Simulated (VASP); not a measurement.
# MgMn₂O₄: magnetic anisotropy

MgMn₂O₄, sheet, 7 atoms in the cell. LDA, spin-orbit coupling, magnetic anisotropy; PAW potentials Mn_pv, O, Mg (LDA set).

Method: fixed density (force theorem); Directions run: 2; U: none; Moments started: antiparallel.

## Input

INCAR.step1:
```
SYSTEM = MgMn2O4
PREC     = Accurate       ! precision mode
ENCUT    = 450            ! plane-wave cutoff, eV
EDIFF    = 1E-8           ! SCF threshold, eV
NELM     = 200            ! most SCF steps
ALGO     = Normal         ! electronic algorithm
ISMEAR   = 0              ! smearing method
SIGMA    = 0.05           ! smearing width, eV
LREAL    = .False.        ! projectors in reciprocal space
LASPH    = .True.         ! aspherical terms in the spheres
LMAXMIX  = 4              ! l up to which the mixer works
LORBIT   = 11             ! projections on sites
LWAVE    = .False.        ! write WAVECAR
LCHARG   = .True.         ! write CHGCAR
GGA      = CA             ! functional
VOSKOWN  = 1            
GGA_COMPAT= .False.      
ISYM     = 2            
ISPIN    = 2              ! spin polarisation
MAGMOM   = 5 -5 0 0 0 0 0 ! initial moments
NBANDS   = 39             ! bands
```

INCAR.step2, as INCAR.step1 but for:
```
- LCHARG = .True.
- ISPIN = 2
- MAGMOM = 5 -5 0 0 0 0 0
- NBANDS = 39
+ LCHARG = .False.
+ LSORBIT = .True.
+ LORBMOM = .True.
+ MAGMOM = 0 0 5 0 0 -5 0 0 0 0 0 0 0 0 0 0 0 0 0 0 0
+ SAXIS = 0 0 1
+ ICHARG = 11
+ NBANDS = 78
```

INCAR.step3, as INCAR.step2 but for:
```
- SAXIS = 0 0 1
+ SAXIS = 1 0 0
```

KPOINTS:
```
k-points
0
Gamma
  9 9 1
```

POSCAR:
```
MgMn2O4
1.0
    3.0616722138      0.0000000000      0.0000000000
   -1.5308361069     -2.6514859152      0.0000000000
    0.0000000000      0.0000000000    -22.9991896855
Mn O Mg
2 4 1
Direct
    1.0000000000      0.0000000000      0.3825034123
    1.0000000000      0.0000000000      0.6174965877
    0.6666666667      0.3333333333      0.4458833907
    0.3333333333      0.6666666667      0.3478383417
    0.6666666667      0.3333333333      0.6521616583
    0.3333333333      0.6666666667      0.5541166093
    1.0000000000      0.0000000000      0.5000000000
```

Commands (each step's output is kept before the next begins):
```
cat potpaw_LDA.64/Mn_pv/POTCAR potpaw_LDA.64/O/POTCAR potpaw_LDA.64/Mg/POTCAR > POTCAR
cp INCAR.step1 INCAR
mpirun -np 4 vasp_std > vasp.out
cp INCAR.step2 INCAR
mpirun -np 4 vasp_ncl > vasp.out
cp INCAR.step3 INCAR
mpirun -np 4 vasp_ncl > vasp.out
```

## Result

- Largest energy difference between the axes (meV per magnetic atom): 0.28
- Spin moment (muB per cell): 0.00

Energy by direction of the moments:

| Axis (Cartesian) | Energy (meV per magnetic atom) | Orbital moments (muB) |
|---|---|---|
| 0.00 0.00 1.00 | 0.000 | -0.030 0.030 0.000 0.007 -0.007 0.000 0.000 |
| 1.00 0.00 0.00 | 0.278 | -0.015 0.015 0.001 0.004 -0.004 -0.001 0.000 |

The moments started antiparallel.

Limits: Only antiparallel moments were run, and another order may be the real one; the mesh and smearing weren't varied, so small differences aren't settled; the dipole interaction of the moments (shape anisotropy) isn't included.

VASP 6.6.1 took 346 s on 4 cores (Intel Xeon Platinum 8488C (Sapphire Rapids)), a shared host.
